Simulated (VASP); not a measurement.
# ZrHg (P4/mmm) in VASP: notebook, part 2 of 2

VASP 6.6.1. The steps go on from the part before.

## 3. Electric field gradients, PBEsol (21.47 Å³/atom)

This run uses another cell than the first one, of 21.47 Å³/atom.

INCAR reads:

```
SYSTEM = ZrHg
  ALGO = Normal
  EDIFF = 1E-8
  ENCUT = 520
  GGA = PS
  ISIF = 2
  ISMEAR = -1
  LASPH = .True.
  LCHARG = .False.
  LEFG = .True.
  LREAL = .False.
  LWAVE = .False.
  NBANDS = 19
  NELM = 100
  PREC = Accurate
  SIGMA = 0.03
```

KPOINTS reads:

```
k-points
0
Gamma
  13 13 10
  0 0 0
```

POSCAR reads:

```
ZrHg
1.0
    3.1884126438      0.0000000000      0.0000000000
    0.0000000000      3.1884126438      0.0000000000
    0.0000000000      0.0000000000      4.2248747139
Zr Hg
1 1
Direct
    0.5000000000      0.5000000000      0.5000000000
    0.0000000000      0.0000000000      0.0000000000
```

Potentials or basis: VASP PAW PBE potentials, release 64 (Zr_sv, Hg).

Started as:

```
$ cat potpaw_PBE.64/Zr_sv/POTCAR potpaw_PBE.64/Hg/POTCAR > POTCAR
$ mpirun -np 1 vasp_std > vasp.out
```

OUTCAR:

```text
SYSTEM = ZrHg
   EDIFF = 1E-8
   ENCUT = 520
   GGA = PS
   ISIF = 2
   ISMEAR = -1
   LASPH = .True.
   LREAL = .False.
   NELM = 100
   PREC = Accurate

 ion  position               nearest neighbor table
   1  0.500  0.500  0.500-   2 3.09   2 3.09   2 3.09   2 3.09   2 3.09   2 3.09   2 3.09   2 3.09

   2  0.000  0.000  0.000-   1 3.09   1 3.09   1 3.09   1 3.09   1 3.09   1 3.09   1 3.09   1 3.09

  LATTYP: Found a simple tetragonal cell.
 ALAT       =     3.1884126438
 C/A-ratio  =     1.3250714967

  Lattice vectors:

 A1 = (   3.1884126438,   0.0000000000,   0.0000000000)
 A2 = (   0.0000000000,   3.1884126438,   0.0000000000)
 A3 = (   0.0000000000,   0.0000000000,   4.2248747139)

Analysis of symmetry for initial positions (statically):
=====================================================================
 Subroutine PRICEL returns:
 Original cell was already a primitive cell.

 Routine SETGRP: Setting up the symmetry group for a
 simple tetragonal supercell.

 Subroutine GETGRP returns: Found 16 space group operations
 (whereof 16 operations were pure point group operations)
 out of a pool of 16 trial point group operations.

The static configuration has the point symmetry D_4h.

Analysis of symmetry for dynamics (positions and initial velocities):
=====================================================================
 Subroutine PRICEL returns:
 Original cell was already a primitive cell.

 Routine SETGRP: Setting up the symmetry group for a
 simple tetragonal supercell.

 Subroutine GETGRP returns: Found 16 space group operations
 (whereof 16 operations were pure point group operations)
 out of a pool of 16 trial point group operations.

The dynamic configuration has the point symmetry D_4h.

 Subroutine INISYM returns: Found 16 space group operations
 (whereof 16 operations are pure point group operations),
 and found     1 'primitive' translations

----------------------------------------------------------------------------------------

                                     Primitive cell

  volume of cell :      42.9500

  direct lattice vectors                    reciprocal lattice vectors
     3.188412644  0.000000000  0.000000000     0.313635690  0.000000000  0.000000000
     0.000000000  3.188412644  0.000000000     0.000000000  0.313635690  0.000000000
     0.000000000  0.000000000  4.224874714     0.000000000  0.000000000  0.236693409

  length of vectors
     3.188412644  3.188412644  4.224874714     0.313635690  0.313635690  0.236693409

  position of ions in fractional coordinates (direct lattice)
     0.500000000  0.500000000  0.500000000
     0.000000000  0.000000000  0.000000000

  ion indices of the primitive-cell ions
   primitive index   ion index
                 1           1
                 2           2

----------------------------------------------------------------------------------------

 KPOINTS: k-points

[... 67 lines left out ...]
   EDIFF  = 0.1E-07   stopping-criterion for ELM
   LREAL  =      F    real-space projection
   EDIFFG = 0.1E-06   stopping-criterion for IOM
   NSW    =      0    number of steps for IOM
   IBRION =     -1    ionic relax: 0-MD 1-quasi-New 2-CG
   NFREE  =      0    steps in history (QN), initial steepest desc. (CG)
   ISIF   =      2    stress and relaxation
   ISYM   =      2    0-nonsym 1-usesym 2-fastsym
   POTIM  = 0.5000    time-step for ionic-motion
   TEBEG  =    0.0;   TEEND  =   0.0 temperature during run
   PSTRESS=    0.0 pullay stress
   NELECT =      24.0000    total number of electrons
   NUPDOWN=      -1.0000    fix difference up-down
   EMIN   =  10.00;   EMAX   =-10.00  energy-range for DOS
   EFERMI =   0.00;   METHOD = LEGACY
   ISMEAR =    -1;   SIGMA  =   0.03  broadening in eV -4-tet -1-fermi 0-gaus
   EFERMI_NEDOS =   21; number of points for ismear=-14 and -15
   IALGO  =     38    algorithm
   IMIX   =      4    mixing-type and parameters
     AMIX     =   0.40;   BMIX     =  1.00
     AMIX_MAG =   1.60;   BMIX_MAG =  1.00
  volume/ion in A,a.u.               =      21.47       144.92
  Fermi-wavevector in a.u.,A,eV,Ry     =   1.348417  2.548139 24.738507  1.818229
  Thomas-Fermi vector in A             =   2.476088
   LORBIT       =      0    0 simple, 1 ext, 2 COOP (PROOUT), +10 PAW based schemes
   GGA     = PS    functional components
   LHFCALC =     F    Hartree Fock is set to
   AEXX    =    0.0000 exact exchange contribution
   IVDW    =     0    specifies the selected vdW correction
   LEPSILON=     F    determine dielectric tensor
   LRPA    =     F    only Hartree local field effects (RPA)
 non-spin polarized calculation
  energy-cutoff  :      520.00
  volume of cell :       42.95
 maximum number of plane-waves:      1174
 NGX is ok and might be reduce to    24
   NGX = 11   NGY = 11   NGZ = 15

 number of electron      24.0000003 magnetization

 Free energy of the ion-electron system (eV)
  ---------------------------------------------------
  ext. energy  EPLUGINS =         0.00000000
  ---------------------------------------------------
  free energy    TOTEN  =       -10.22644407 eV

  energy without entropy =      -10.21958976  energy(sigma->0) =      -10.22301692

 E-fermi :   6.6558     XC(G=0): -11.6141

 val. band max:        6.6499301177   @ k =   0.3077   0.2308   0.0000
 cond. band min:       6.6627968016   @ k =   0.2308   0.1538   0.1000
 fundamental gap:      0.0128666839
 Fermi energy:         6.6557703404

 k-point     1 :       0.0000    0.0000    0.0000
  band No.  band energies     occupation
      1     -42.2807      2.00000
      2     -20.4374      2.00000
      3     -20.0039      2.00000
      4     -20.0039      2.00000
      5      -1.9919      2.00000
      6      -1.3830      2.00000
[... 505 lines left out ...]
      6      -0.9244      2.00000
[... 11 lines left out ...]
     18      14.7187      0.00000
     19      15.8613      0.00000

 [... further k-points ...]
[... 5 lines left out ...]
  --------------------------------------------------------------------------------------
  -------------------------------------------------------------------------------------
  Total       -1.2612855     -1.2612855     -1.0525588      0.0000000     -0.0000000      0.0000000
  in kB      -47.0501618    -47.0501618    -39.2639577      0.0000000     -0.0000000      0.0000000
  external PRESSURE =     -44.4547605 kB  Pullay stress =       0.0000000 kB

 VOLUME and BASIS-vectors are now :
 -----------------------------------------------------------------------------
  energy-cutoff  :      520.00
  volume of cell :       42.95
      direct lattice vectors                 reciprocal lattice vectors
     3.188412644  0.000000000  0.000000000     0.313635690  0.000000000  0.000000000
     0.000000000  3.188412644  0.000000000     0.000000000  0.313635690  0.000000000
     0.000000000  0.000000000  4.224874714     0.000000000  0.000000000  0.236693409

 POSITION                                       TOTAL-FORCE (eV/Angst)
 -----------------------------------------------------------------------------------
      1.59421      1.59421      2.11244         0.000000      0.000000      0.000000
      0.00000      0.00000      0.00000         0.000000      0.000000      0.000000
 -----------------------------------------------------------------------------------
    total drift:                                0.000000      0.000000     -0.000000

  FREE ENERGIE OF THE ION-ELECTRON SYSTEM (eV)
  ---------------------------------------------------
  free  energy   TOTEN  =       -10.2264440707 eV

  energy  without entropy=      -10.2195897648  energy(sigma->0) =      -10.22301692

 Electric field gradients (V/A^2)
---------------------------------------------------------------------
 ion       V_xx      V_yy      V_zz      V_xy      V_xz      V_yz
---------------------------------------------------------------------
   1     -15.695   -15.695    31.389     0.000     0.000    -0.000
   2     122.628   122.628  -245.255    -0.000     0.000     0.000
---------------------------------------------------------------------

 Electric field gradients after diagonalization (V/A^2)
 (convention: |V_zz| > |V_xx| > |V_yy|)
----------------------------------------------------------------------
 ion       V_xx      V_yy      V_zz     asymmetry (V_yy - V_xx)/ V_zz
----------------------------------------------------------------------
   1     -15.695   -15.695    31.389       0.000
   2     122.628   122.628  -245.255       0.000
----------------------------------------------------------------------

           NMR quadrupolar parameters

 Cq : quadrupolar parameter    Cq=e*Q*V_zz/h
 eta: asymmetry parameters     (V_yy - V_xx)/ V_zz
 Q  : nuclear electric quadrupole moment in mb (millibarn)
----------------------------------------------------------------------
 ion       Cq(MHz)       eta       Q (mb)
----------------------------------------------------------------------
   1       0.076       0.000       1.000
   2      -0.593       0.000       1.000
----------------------------------------------------------------------
```

stdout:

```text
POSCAR found type information on POSCAR ZrHg
 POSCAR found :  2 types and       2 ions
 scaLAPACK will be used
 -----------------------------------------------------------------------------
|                                                                             |
|                                                                             |
|     You enforced a specific xc type in the INCAR file but a different       |
|     I HOPE YOU KNOW WHAT YOU ARE DOING!                                     |
|                                                                             |
 -----------------------------------------------------------------------------

 LDA part: xc-table for (Slater+PW92), standard interpolation
 POSCAR, INCAR and KPOINTS ok, starting setup
 FFT: planning ... GRIDC
 FFT: planning ... GRID_SOFT
 FFT: planning ... GRID
 WAVECAR not read
 entering main loop
ion   1

ion   2
```

Run time: 58 s. Hardware: 1 thread of Intel Xeon 6975P-C (Granite Rapids), shared host; peak memory 0.25 GiB.

What came out:

| Item | Value |
| --- | --- |
| Free energy | -10.2264 eV |
| Pressure | -4.4 GPa |
| Band gap on the k mesh | zero (bands 12 and 13 overlap by 1.29 eV) |
| Largest electric field gradient by atom | Zr +31.4; Hg -245.3 V/Å² |

Levels at points of the mesh, in eV from the Fermi level:
```csv
k point,band 8,band 9,band 10,band 11,band 12,band 13,band 14,band 15,band 16,band 17
"(0.00, 0.00, 0.00)",-6.97,-6.97,-6.57,-0.74,-0.51,1.61,3.19,3.19,4.12,7.61
"(0.00, 0.00, 0.50)",-6.89,-6.55,-6.13,-4.36,-1.06,1.35,1.84,1.84,4.02,11.43
```

Electric field gradients, principal values (V/Å²):
| atom | least | middle | greatest (by size) |
| --- | --- | --- | --- |
| 1 Zr | -15.695 | -15.695 | 31.389 |
| 2 Hg | 122.628 | 122.628 | -245.255 |

Caveat: the cell stands under tension; without QUAD_EFG the Cq values of the log hold for a quadrupole moment of 1 mb, not for the nuclei; the PAW data sets were made with another functional, which shifts forces and pressure a little; spin-orbit coupling is left out, which moves the levels of the heavy elements.

## 4. Single point, PBEsol

This run uses another cell than the first one, of 20.65 Å³/atom.

POSCAR reads:

```
ZrHg
1.0
    3.1470000000      0.0000000000      0.0000000000
    0.0000000000      3.1470000000      0.0000000000
    0.0000000000      0.0000000000      4.1700000000
Zr Hg
1 1
Direct
    0.5000000000      0.5000000000      0.5000000000
    0.0000000000      0.0000000000      0.0000000000
```

INCAR.step1 reads:

```
SYSTEM = ZrHg
ALGO = Normal ; EDIFF = 1E-6
ENCUT = 520 ; GGA = PS
ISIF = 2 ; ISMEAR = -1
LASPH = .True. ; LCHARG = .True.
LMAXMIX = 4 ; LREAL = .False.
LWAVE = .False. ; NBANDS = 19
NELM = 80 ; PREC = Accurate
SIGMA = 0.03
```

KPOINTS.step1 reads:

```
k-points
0
Gamma
  13 13 10
  0 0 0
```

INCAR.step2 reads:

```
SYSTEM = ZrHg
ALGO = Normal ; EDIFF = 1E-6
ENCUT = 520 ; GGA = PS
ICHARG = 11 ; ISIF = 2
ISMEAR = -5 ; LASPH = .True.
LCHARG = .False. ; LMAXMIX = 4
LORBIT = 11 ; LREAL = .False.
LWAVE = .False. ; NEDOS = 2001
NELM = 80 ; PREC = Accurate
SIGMA = 0.03
```

KPOINTS.step2 reads:

```
k-points
0
Gamma
  20 20 15
  0 0 0
```

Started as:

```
$ cat potpaw_PBE.64/Zr_sv/POTCAR potpaw_PBE.64/Hg/POTCAR > POTCAR
$ cp INCAR.step1 INCAR
$ cp KPOINTS.step1 KPOINTS
$ mpirun -np 1 vasp_std > vasp.out
$ cp INCAR.step2 INCAR
$ cp KPOINTS.step2 KPOINTS
$ mpirun -np 1 vasp_std > vasp.out
```

Run time: 2.2 min. Hardware: 1 thread of Intel Xeon 6975P-C (Granite Rapids), shared host; peak memory 0.48 GiB.

Results (log left out):

| Item | Value |
| --- | --- |
| Valence electrons inside the program's atomic spheres | Zr 9.77; Hg 10.66 |

Levels at points of the mesh, in eV from the Fermi level:
```
           k point  band 10  band 11  band 12  band 13  band 14  band 15
(0.00, 0.00, 0.00)    -6.64    -0.78    -0.50     1.69     3.36     3.36
(0.50, 0.00, 0.00)    -3.74    -3.71    -1.35    -0.59     1.71     3.11
(0.50, 0.50, 0.00)    -2.96     0.50     0.50     1.73     1.73     1.85
```

Caveat: the PAW data sets were made with another functional, which shifts forces and pressure a little; spin-orbit coupling is left out, which moves the levels of the heavy elements.

## 5. The runs side by side

| task | cell | k mesh for the DOS | occupations for the DOS | gap on the mesh (eV) | pressure (GPa) |
| --- | --- | --- | --- | --- | --- |
| electric field gradients | a = 3.157, b = 3.157, c = 4.184 Å, 2 atoms | - | - | none | -1.4 |
| electric field gradients | a = 3.188, b = 3.188, c = 4.225 Å, 2 atoms | - | - | none | -4.4 |
| single point | a = 3.147, b = 3.147, c = 4.170 Å, 2 atoms | 20 × 20 × 15 | tetrahedron | - | - |

Alike in all rows: level PBEsol; potentials or basis VASP PAW PBE potentials, release 64 (Zr_sv, Hg); no spin polarisation; k mesh 13 × 13 × 10; cutoff (eV) 520; smearing fermi-dirac 0.03 eV.

Caveats: the PAW data sets were made with another functional, which shifts forces and pressure a little; spin-orbit coupling is left out, which moves the levels of the heavy elements; the cell stands under tension (at least some runs).

Absolute energies hang on the potentials; compare differences alone.
